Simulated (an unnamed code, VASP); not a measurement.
**Ca5Mg5Si32Sn2O78 (glassy 73SiO2-11CaO-11MgO-5SnO2 (mol %)) in two plane-wave programs**

Wanted: the spread between two codes on one cell, functional and k mesh. Of the first pair: The structure shown is the start of the unnamed-code relaxation below; VASP solves that cell, so the two are compared at the walk's first step.

Main program and level: unnamed code; plane waves, with VASP 6.6.1 beside it; LDA.

## (1) The structure

The cell holds 122 atoms: 32 Si, 5 Ca, 5 Mg, 2 Sn and 78 O. Its edges and angles: a = 11.792 Å, b = 11.792 Å, c = 11.792 Å, α = 90.0°, β = 90.0°, γ = 90.0°. As first built, before any earlier steps moved the atoms or strained the cell (in the runner's words): 122 atoms (32 Si, 5 Ca, 5 Mg, 2 Sn, 78 O) placed at random at 2.56 g/cm^3, melted at 4000 K for 10 ps at fixed volume with the Morse and Coulomb pair potential with partial charges (Pedone, Malavasi, Menziani, Cormack and Segre, J. Phys. Chem. B 110, 11780 (2006)). Quenched from 4000 K to 300 K at 50 K/ps and fixed volume, held 10 ps at zero pressure.

## (2) the unnamed code: relaxation, LDA

The unnamed code runs on its default PAW (the set named soft_2) files.

The two programs are compared at the cell with which this relaxation starts, whose forces are those of its first step.

Input file input.yaml:

```yaml
crystal:
  lattice:
    - [11.79248, 0.0, 0.0]
    - [0.0, 11.79248, 0.0]
    - [0.0, 0.0, 11.79248]
  atoms:
    - { symbol: Si, position: [0.32698, 0.51329, 0.61361] }
    - { symbol: Si, position: [0.05152, 0.6833, 0.46069] }
    - { symbol: Si, position: [0.46228, 0.95222, 0.72062] }
    - { symbol: Si, position: [0.21243, 0.39085, 0.91757] }
    - { symbol: Si, position: [0.80392, 0.32236, 0.37988] }
    - { symbol: Si, position: [0.30663, 0.54032, 0.18957] }
    - { symbol: Si, position: [0.40314, 0.22299, 0.28088] }
    - { symbol: Si, position: [0.80629, 0.3177, 0.10524] }
    - { symbol: Si, position: [0.95394, 0.62767, 0.87986] }
    - { symbol: Si, position: [0.5162, 0.03085, 0.96836] }
    - { symbol: Si, position: [0.63357, 0.47861, 0.99012] }
    - { symbol: Si, position: [0.8749, 0.09023, 0.72859] }
    - { symbol: Si, position: [0.70529, 0.72051, 0.98351] }
    - { symbol: Si, position: [0.43879, 0.29541, 0.0287] }
    - { symbol: Si, position: [0.63965, 0.08673, 0.57973] }
    - { symbol: Si, position: [0.60424, 0.03889, 0.32977] }
    - { symbol: Si, position: [0.08888, 0.44061, 0.55464] }
    - { symbol: Si, position: [0.10967, 0.39156, 0.16771] }
    - { symbol: Si, position: [0.44485, 0.82797, 0.34278] }
    - { symbol: Si, position: [0.13492, 0.16627, 0.28218] }
    - { symbol: Si, position: [0.44308, 0.57672, 0.39637] }
    - { symbol: Si, position: [0.33245, 0.61534, 0.9432] }
    - { symbol: Si, position: [0.9488, 0.10804, 0.46919] }
    - { symbol: Si, position: [0.77118, 0.7417, 0.22661] }
    - { symbol: Si, position: [0.73528, 0.06071, 0.09467] }
    - { symbol: Si, position: [0.35182, 0.8463, 0.08123] }
    - { symbol: Si, position: [0.22548, 0.05252, 0.64649] }
    - { symbol: Si, position: [0.6693, 0.52629, 0.71903] }
    - { symbol: Si, position: [0.12856, 0.92279, 0.19214] }
    - { symbol: Si, position: [0.46255, 0.68123, 0.74452] }
[... 86 atom lines left out ...]
    - { symbol: O, position: [0.21444, 0.17969, 0.60203] }
    - { symbol: O, position: [0.89282, 0.96644, 0.78189] }
    - { symbol: O, position: [0.40642, 0.40712, 0.61088] }
    - { symbol: O, position: [0.13961, 0.0394, 0.75205] }
    - { symbol: O, position: [0.64224, 0.01946, 0.0069] }
    - { symbol: O, position: [0.02595, 0.64018, 0.99561] }
kpoints:
  mp_grid: { grid: [1, 1, 1] }
hamiltonian:
  xc: lda
scf:
  occupations: { method: gaussian, width: 0.025 }
output:
  forces: true
relax:
  f_tol: 0.05
  max_steps: 150
  cell: {}
```

Run with:

```bash
dft run input.yaml --threads 4 --pin off --max-ram 8192MiB --backend cpu --events-out ev --progress --plain --runs-dir out
```

Numbers of over 12 decimals in the logs are rounded to 6 here.

What it wrote:

```text
Engine: dft, x86_64-unknown-linux-gnu
Pseudopotentials: kind: paw
Pseudopotential: Si, paw, valence charge 4, recommended cutoff 420 eV (normal), Si.paw
Pseudopotential: Ca, paw, valence charge 10, recommended cutoff 420 eV (normal), Ca.paw
Pseudopotential: Mg, paw, valence charge 10, recommended cutoff 420 eV (normal), Mg.paw
Pseudopotential: Sn, paw, valence charge 14, recommended cutoff 420 eV (normal), Sn.paw
Pseudopotential: O, paw, valence charge 6, recommended cutoff 420 eV (normal), O.paw
Functional definition: SPW92
  exchange = slater_x
  correlation = pw_c
Crystal: 122 atoms, lattice volume = 1639.893 Å³
Basis set: ecut = 420 eV, 31967 PW (Γ)
Bands: 484, of which v1, the nominal top of the filled ones, is band 362 counted from 1 (361 counted from 0)
Symmetry: 1 space group operations
Space group: P1 (ITA 1), of the structure as read, at distance tolerance 1.2e-4 Å
k-points: 1
Non-local potential: Si, projectors of the file, l = 0: 2, l = 1: 2, l = 2: 2
Non-local potential: Ca, projectors of the file, l = 0: 3, l = 1: 2, l = 2: 2
Non-local potential: Mg, projectors of the file, l = 0: 3, l = 1: 2, l = 2: 1
Non-local potential: Sn, projectors of the file, l = 0: 2, l = 1: 2, l = 2: 2, l = 3: 2
Non-local potential: O, projectors of the file, l = 0: 2, l = 1: 2, l = 2: 1
PAW form: soft (Blöchl's): semilocal exchange-correlation on the pseudo side does not see the compensation charge
PAW frozen core: Si, regenerated for the run's functional, and the local potential with it (the file was generated under x = pbe(κ = 0.804, μ = 0.219515), c = pbe(β = 0.066725))
PAW frozen core: Ca, regenerated for the run's functional, and the local potential with it (the file was generated under x = pbe(κ = 0.804, μ = 0.219515), c = pbe(β = 0.066725))
PAW frozen core: Mg, regenerated for the run's functional, and the local potential with it (the file was generated under x = pbe(κ = 0.804, μ = 0.219515), c = pbe(β = 0.066725))
PAW frozen core: Sn, regenerated for the run's functional, and the local potential with it (the file was generated under x = pbe(κ = 0.804, μ = 0.219515), c = pbe(β = 0.066725))
PAW frozen core: O, regenerated for the run's functional, and the local potential with it (the file was generated under x = pbe(κ = 0.804, μ = 0.219515), c = pbe(β = 0.066725))
PAW one-centre angular grid: Si, 110 points (default); XC on 64 Gauss nodes
PAW one-centre angular grid: Ca, 110 points (default); XC on 64 Gauss nodes
PAW one-centre angular grid: Mg, 110 points (default); XC on 64 Gauss nodes
PAW one-centre angular grid: Sn, 590 points (default); XC on 64 Gauss nodes
PAW one-centre angular grid: O, 110 points (default); XC on 64 Gauss nodes
Initial density: superposition of atomic densities (neutral atoms: chi_scale 0, normalization atom), corrected by the library's trained network
Initial wavefunctions: pseudopotential atomic-orbital guess
Functional: x = slater, c = lda
SCF iter   1: F=—  HF=-93048.075380 eV  |F-HF|=—  |Δ(HF+E_count)|=         —  Δρ=1.38e-2  dr2=2.86e0  ethr=1.77e-3  ⟨swp⟩=8.0  Hψ=2653  notcnv=0  defer=106
preconditioner: auto → Resta (q_TF=auto, 2.381 Å⁻¹)  ε∞=3.3  [insulator: Δε(μ)=2.634 eV  Ē_g=15.765 eV  σ=0.025 eV  W_gap=1.00  n_scr=364 (ndim 8)  ℏωp=23.8 eV  f_vac=0.152  D(μ)=0.00/eV (n_scr^D=0)  ε∞_Penn≈3.3]
SCF iter   2: F=—  HF=-93047.253434 eV  |F-HF|=—  |Δ(HF+E_count)|=   8.22e-1  Δρ=3.94e-3  dr2=1.12e-1  ethr=3.95e-4  ⟨swp⟩=2.0  Hψ=799  notcnv=0  defer=116
SCF iter   3: F=—  HF=-93047.222058 eV  |F-HF|=—  |Δ(HF+E_count)|=   3.14e-2  Δρ=1.72e-3  dr2=3.62e-2  ethr=1.55e-5  ⟨swp⟩=2.0  Hψ=710  notcnv=0  defer=116
SCF iter   4: F=—  HF=-93047.212374 eV  |F-HF|=—  |Δ(HF+E_count)|=   9.68e-3  Δρ=6.88e-4  dr2=6.60e-3  ethr=5.00e-6  ⟨swp⟩=2.0  Hψ=711  notcnv=0  defer=116
SCF iter   5: F=—  HF=-93047.211045 eV  |F-HF|=—  |Δ(HF+E_count)|=   1.33e-3  Δρ=1.61e-4  dr2=5.19e-4  ethr=9.12e-7  ⟨swp⟩=2.0  Hψ=623  notcnv=0  defer=116
SCF iter   6: F=—  HF=-93047.211149 eV  |F-HF|=—  |Δ(HF+E_count)|=   1.04e-4  Δρ=8.07e-5  dr2=1.11e-4  ethr=7.17e-8  ⟨swp⟩=2.0  Hψ=707  notcnv=0  defer=116
SCF iter   7: F=—  HF=-93047.211161 eV  |F-HF|=—  |Δ(HF+E_count)|=   1.20e-5  Δρ=3.47e-5  dr2=2.00e-5  ethr=1.53e-8  ⟨swp⟩=2.0  Hψ=639  notcnv=0  defer=116
SCF iter   8: F=—  HF=-93047.211211 eV  |F-HF|=—  |Δ(HF+E_count)|=   5.06e-5  Δρ=9.09e-6  dr2=1.68e-6  ethr=2.77e-9  ⟨swp⟩=2.0  Hψ=738  notcnv=0  defer=116
SCF iter   9: F=—  HF=-93047.211213 eV  |F-HF|=—  |Δ(HF+E_count)|=   1.28e-6  Δρ=7.25e-6  dr2=7.60e-7  ethr=2.33e-10  ⟨swp⟩=2.0  Hψ=639  notcnv=0  defer=116
SCF iter  10: F=-93047.211213 eV  HF=-93047.211213 eV  |F-HF|=2.64e-8  |Δ(HF+E_count)|=   3.41e-8  Δρ=1.46e-6  dr2=5.19e-8  ethr=1.38e-11  ⟨swp⟩=3.0  Hψ=1810  notcnv=0
SCF 1 converged in 10 iterations: F = -93047.211213 eV  dr2 = 5.19e-8
[...]
- { symbol: Si, position: [0.601041, 0.038893, 0.323948] }
    - { symbol: Si, position: [0.094405, 0.439621, 0.567119] }
    - { symbol: Si, position: [0.112276, 0.395447, 0.172380] }
    - { symbol: Si, position: [0.448422, 0.821353, 0.334980] }
    - { symbol: Si, position: [0.133952, 0.153939, 0.273709] }
    - { symbol: Si, position: [0.438239, 0.575965, 0.398989] }
    - { symbol: Si, position: [0.338934, 0.603858, 0.948811] }
    - { symbol: Si, position: [0.948068, 0.120047, 0.460848] }
    - { symbol: Si, position: [0.786839, 0.731167, 0.225044] }
    - { symbol: Si, position: [0.739577, 0.073893, 0.096431] }
    - { symbol: Si, position: [0.358683, 0.835102, 0.083331] }
    - { symbol: Si, position: [0.232760, 0.044804, 0.647199] }
    - { symbol: Si, position: [0.666423, 0.531696, 0.712819] }
    - { symbol: Si, position: [0.137119, 0.919015, 0.185930] }
    - { symbol: Si, position: [0.463503, 0.682494, 0.745983] }
    - { symbol: Si, position: [0.214656, 0.865226, 0.441569] }
    - { symbol: Si, position: [0.854645, 0.858640, 0.444672] }
    - { symbol: Ca, position: [0.896955, 0.847643, 1.001009] }
    - { symbol: Ca, position: [-0.000146531, 0.151323, 1.006224] }
    - { symbol: Ca, position: [0.033363, 0.882817, 0.689711] }
    - { symbol: Ca, position: [0.760432, 0.806297, 0.723794] }
    - { symbol: Ca, position: [0.672694, 0.645241, 0.483971] }
    - { symbol: Mg, position: [0.087007, 0.214678, 0.705341] }
    - { symbol: Mg, position: [0.965374, 0.361124, 0.853886] }
    - { symbol: Mg, position: [0.880609, 0.531357, 0.295085] }
    - { symbol: Mg, position: [0.280213, 0.295018, 0.505677] }
    - { symbol: Mg, position: [0.886650, 0.489749, 0.622705] }
    - { symbol: Sn, position: [0.050298, 0.654749, 0.151110] }
    - { symbol: Sn, position: [0.543335, 0.345381, 0.520860] }
    - { symbol: O, position: [0.322545, 0.555343, 0.468802] }
    - { symbol: O, position: [0.451564, 0.620062, 0.871671] }
    - { symbol: O, position: [0.774397, 0.603248, 0.662131] }
    - { symbol: O, position: [0.410856, 0.784362, 0.204240] }
    - { symbol: O, position: [0.753676, 0.132783, 0.650936] }
    - { symbol: O, position: [0.868318, 0.219446, 0.415061] }
    - { symbol: O, position: [0.586097, 0.974454, 0.640666] }
    - { symbol: O, position: [0.027359, 0.567396, 0.544626] }
    - { symbol: O, position: [0.837477, 0.835953, 0.305487] }
    - { symbol: O, position: [0.198429, 0.481761, 0.650287] }
    - { symbol: O, position: [0.254401, 0.914182, 0.118993] }
    - { symbol: O, position: [0.251307, 0.520158, 0.876136] }
    - { symbol: O, position: [0.470580, 0.156342, 1.014037] }
    - { symbol: O, position: [0.540825, 0.504843, 0.448238] }
    - { symbol: O, position: [0.407257, 0.293716, 0.171664] }
    - { symbol: O, position: [0.359933, 0.632122, 0.671634] }
    - { symbol: O, position: [0.929944, 0.189522, 0.808623] }
    - { symbol: O, position: [0.046157, 0.834565, 0.125877] }
    - { symbol: O, position: [0.345517, 0.873819, 0.409691] }
    - { symbol: O, position: [0.181527, 0.950576, 0.547793] }
    - { symbol: O, position: [0.735347, 0.214028, 0.095783] }
    - { symbol: O, position: [0.067312, 0.126122, 0.392675] }
    - { symbol: O, position: [0.080419, 0.261974, 0.204265] }
    - { symbol: O, position: [0.970150, 0.128368, 0.602458] }
[...]
- { symbol: O, position: [0.823697, 0.364078, 0.244753] }
    - { symbol: O, position: [0.012100, 0.652485, 0.332855] }
    - { symbol: O, position: [0.222424, 0.177315, 0.606331] }
    - { symbol: O, position: [0.877314, 0.969017, 0.745461] }
    - { symbol: O, position: [0.393915, 0.395870, 0.609092] }
    - { symbol: O, position: [0.143260, 0.030540, 0.752249] }
    - { symbol: O, position: [0.647665, 0.026027, 0.00377773] }
    - { symbol: O, position: [0.030746, 0.642967, 0.977880] }
```

Run time: 2.6 min. Hardware: 4 threads of AMD EPYC 9R45 (Zen 5), shared host; peak memory 2.4 GiB.

## (3) VASP: single point, LDA, start cell, pair 1

The same cell, functional (in two slightly different forms), mesh and smearing now go to VASP, with its own data sets.

Lines of VASP's logs that name or quote its potential files are left out.

Input file INCAR:

```
SYSTEM = Ca5Mg5Si32Sn2O78
PREC = Accurate
ENCUT = 520
EDIFF = 1E-06
NELM = 120
ISMEAR = 0
SIGMA = 0.025
LREAL = Auto
ALGO = Normal
GGA = CA
NBANDS = 432
LORBIT = 11
LWAVE = .FALSE.
LCHARG = .FALSE.
ISIF = 2
LASPH = .TRUE.
GGA_COMPAT = .FALSE.
EFERMI = MIDGAP
NCORE = 4
```

Input file POSCAR:

```
Ca5Mg5Si32Sn2O78
1.0
   11.7924800000      0.0000000000      0.0000000000
    0.0000000000     11.7924800000      0.0000000000
    0.0000000000      0.0000000000     11.7924800000
Si Ca Mg Sn O
32 5 5 2 78
Direct
    0.3269795666      0.5132932174      0.6136113862
    0.0515158813      0.6832998657      0.4606918986
    0.4622776549      0.9522170061      0.7206202597
    0.2124319906      0.3908507795      0.9175678059
    0.8039191078      0.3223579773      0.3798776848
    0.3066276135      0.5403189151      0.1895699632
    0.4031382712      0.2229895662      0.2808823928
    0.8062935023      0.3177024680      0.1052365575
    0.9539384421      0.6276711938      0.8798573328
    0.5162018507      0.0308501689      0.9683628889
    0.6335732602      0.4786100973      0.9901225188
    0.8748965442      0.0902269921      0.7285914413
    0.7052884550      0.7205100199      0.9835081340
    0.4387881090      0.2954085994      0.0286962539
    0.6396534062      0.0867332402      0.5797338643
    0.6042410078      0.0388891904      0.3297694802
    0.0888786752      0.4406113048      0.5546416021
    0.1096715873      0.3915630978      0.1677085736
    0.4448512951      0.8279683324      0.3427777702
    0.1349164892      0.1662669769      0.2821798299
    0.4430789791      0.5767234712      0.3963712468
    0.3324491540      0.6153413023      0.9432027869
    0.9487995740      0.1080434311      0.4691888390
    0.7711779032      0.7417014911      0.2266105179
    0.7352821459      0.0607081801      0.0946705019
    0.3518174294      0.8463020501      0.0812297328
    0.2254826805      0.0525165190      0.6464882705
    0.6692994179      0.5262930274      0.7190260234
    0.1285565038      0.9227914739      0.1921393973
    0.4625490143      0.6812307504      0.7445168446
[... 86 atom lines left out ...]
    0.2144417459      0.1796907860      0.6020277329
    0.8928232229      0.9664379333      0.7818881185
    0.4064200236      0.4071238620      0.6108808325
    0.1396059183      0.0393979892      0.7520470673
    0.6422398003      0.0194615552      0.0069027041
    0.0259487402      0.6401791650      0.9956090661
```

Input file KPOINTS:

```
Automatic mesh
0
Gamma
1 1 1
0 0 0
```

Potentials, in the order of the species: Si, Ca_sv, Mg, Sn_d and O (LDA family, release 64).

Run with:

```bash
mpirun -np 16 vasp_gam
```

What it wrote:

```text
[banner, memory and clock lines left out]
running   16 mpi-ranks, on    1 nodes
[...]
LDA part: xc-table for (Slater(with rela. corr.)+CA(PZ))
 , standard interpolation
 POSCAR, INCAR and KPOINTS ok, starting setup
[...]
entering main loop
       N       E                     dE             d eps       ncg     rms          rms(c)
DAV:   1     0.793594871250E+04    0.79359E+04   -0.38006E+05   864   0.165E+03
DAV:   2    -0.183761812321E+03   -0.81197E+04   -0.77492E+04  1040   0.434E+02
DAV:   3    -0.108958205317E+04   -0.90582E+03   -0.89385E+03   976   0.168E+02
DAV:   4    -0.113152422554E+04   -0.41942E+02   -0.41552E+02  1088   0.391E+01
[...]
DAV:  18    -0.992980636792E+03    0.35265E-05   -0.20899E-05  1112   0.947E-03    0.179E-02
DAV:  19    -0.992980634475E+03    0.23168E-05   -0.11102E-05   992   0.660E-03    0.904E-03
DAV:  20    -0.992980634183E+03    0.29168E-06   -0.38598E-06   928   0.465E-03
   1 F= -.99298063E+03 E0= -.99298063E+03  d E =0.000000E+00
```

OUTCAR, selected parts (step 3):

```text
  Total       15.1115099    -23.6581361    -36.6197748     -5.9602326      7.9295794      4.4270300
  in kB       14.7639647    -23.1140295    -35.7775672     -5.8231549      7.7472093      4.3252140
  external PRESSURE =     -14.7092107 kB  Pullay stress =       0.0000000 kB

 POSITION                                       TOTAL-FORCE (eV/Angst)
 -----------------------------------------------------------------------------------
      3.85590      6.05300      7.23600        -0.604935      0.166962     -3.566971
      0.60750      8.05780      5.43270        -0.229458      1.881735     -1.195511
      5.45140     11.22900      8.49790         0.638420      0.570223     -1.096728
      2.50510      4.60910     10.82040         1.013381      0.837659      1.581784
      9.48020      3.80140      4.47970         0.127060      1.148304      0.967270
      3.61590      6.37170      2.23550        -4.390325      1.140430     -4.054816
      4.75400      2.62960      3.31230         0.523398      0.650377      2.022025
[...]
4.08830      0.10210      7.90790         3.369419     -1.308077      0.960116
     10.73380     11.57810      5.22600        -0.792483      0.240406     -0.644065
      5.31430      9.61000      8.66320         0.067443      0.907522     -0.215578
     10.14190      0.42550      0.69190         2.752617     -1.400347     -1.371779
      5.16290     11.11840      0.38550        -0.900143     -1.125800      0.550680
      6.27930      4.68020      0.15570        -1.718454     -1.920409      0.405041
[...]
-----------------------------------------------------------------------------------
    total drift:                                0.005284     -0.035771      0.023697

  FREE ENERGIE OF THE ION-ELECTRON SYSTEM (eV)
  ---------------------------------------------------
  free  energy   TOTEN  =      -992.9806341832 eV

  energy  without entropy=     -992.9806341832  energy(sigma->0) =     -992.98063418

[... 3 further parts left out ...]
[key lines of the parts left out:]
E-fermi :   3.3202
```

The run ends at a pressure of -1.47 GPa, with forces up to 6.1 eV/Å.

## (4) Differences

Known differences besides the potentials themselves: the two LDA forms differ slightly; the data sets hold 724 valence electrons in the unnamed code (on its default PAW (the set named soft_2) files) and 684 in VASP; the cutoff is 420 eV in the unnamed code and 520 eV in VASP (PREC = Accurate, projectors in real space); VASP's log shows a relativistic correction to its local exchange, the unnamed code's none. Total energies have different zeros and are not compared.

Forces on 9 of the 122 atoms, those with the largest forces and the largest differences (eV/Å; atoms numbered as in POSCAR):

```
atom         unnamed x, y, z            VASP x, y, z
 Si1   -0.526, 0.113, -3.586   -0.605, 0.167, -3.567
 Si6   -4.492, 1.154, -4.062   -4.390, 1.140, -4.055
Si22   -2.279, -0.819, 2.977   -2.313, -0.782, 2.946
Si25    -0.256, 2.702, 2.522    -0.300, 2.685, 2.554
 O75    3.353, -1.305, 0.959    3.369, -1.308, 0.960
 O88  -0.034, -3.196, -0.708  -0.052, -3.352, -0.750
O106   3.064, -1.158, -1.157   3.113, -1.222, -1.184
O109   0.484, -1.665, -0.922   0.553, -1.749, -1.048
O112  -1.719, -1.071, -1.090  -1.823, -1.144, -1.191
```

The forces differ by 42 meV/Å r.m.s., which is 3.5 % of the r.m.s. force of 1.192 eV/Å (both taken over all components).

## (5) the unnamed code: relaxation, LDA

This run makes the geometry at which the two programs are then compared. The cell compared in this pair holds 1562.62 Å³, against 1639.89 Å³ for the pair before.

The structure compared here is the end of the unnamed-code relaxation.

This is the run of step 2 again, met here at its other cell.

(Part 1 of 2 ends here.)

[Lines on the potential files, build, host, timing and source positions are cut from VASP's logs without a mark.]

[Logs are printed without paths, hosts, clocks, repeated set-up lines and the standing remarks that a program may print on its own settings, such as how far it seeks lower states.]

[Hosts, paths, dates, database ids (printed as entryN), source tags and the programs' standing remarks are cut or masked in the printed files.]

[VASP runs that did not converge can be left out without a line of their own.]
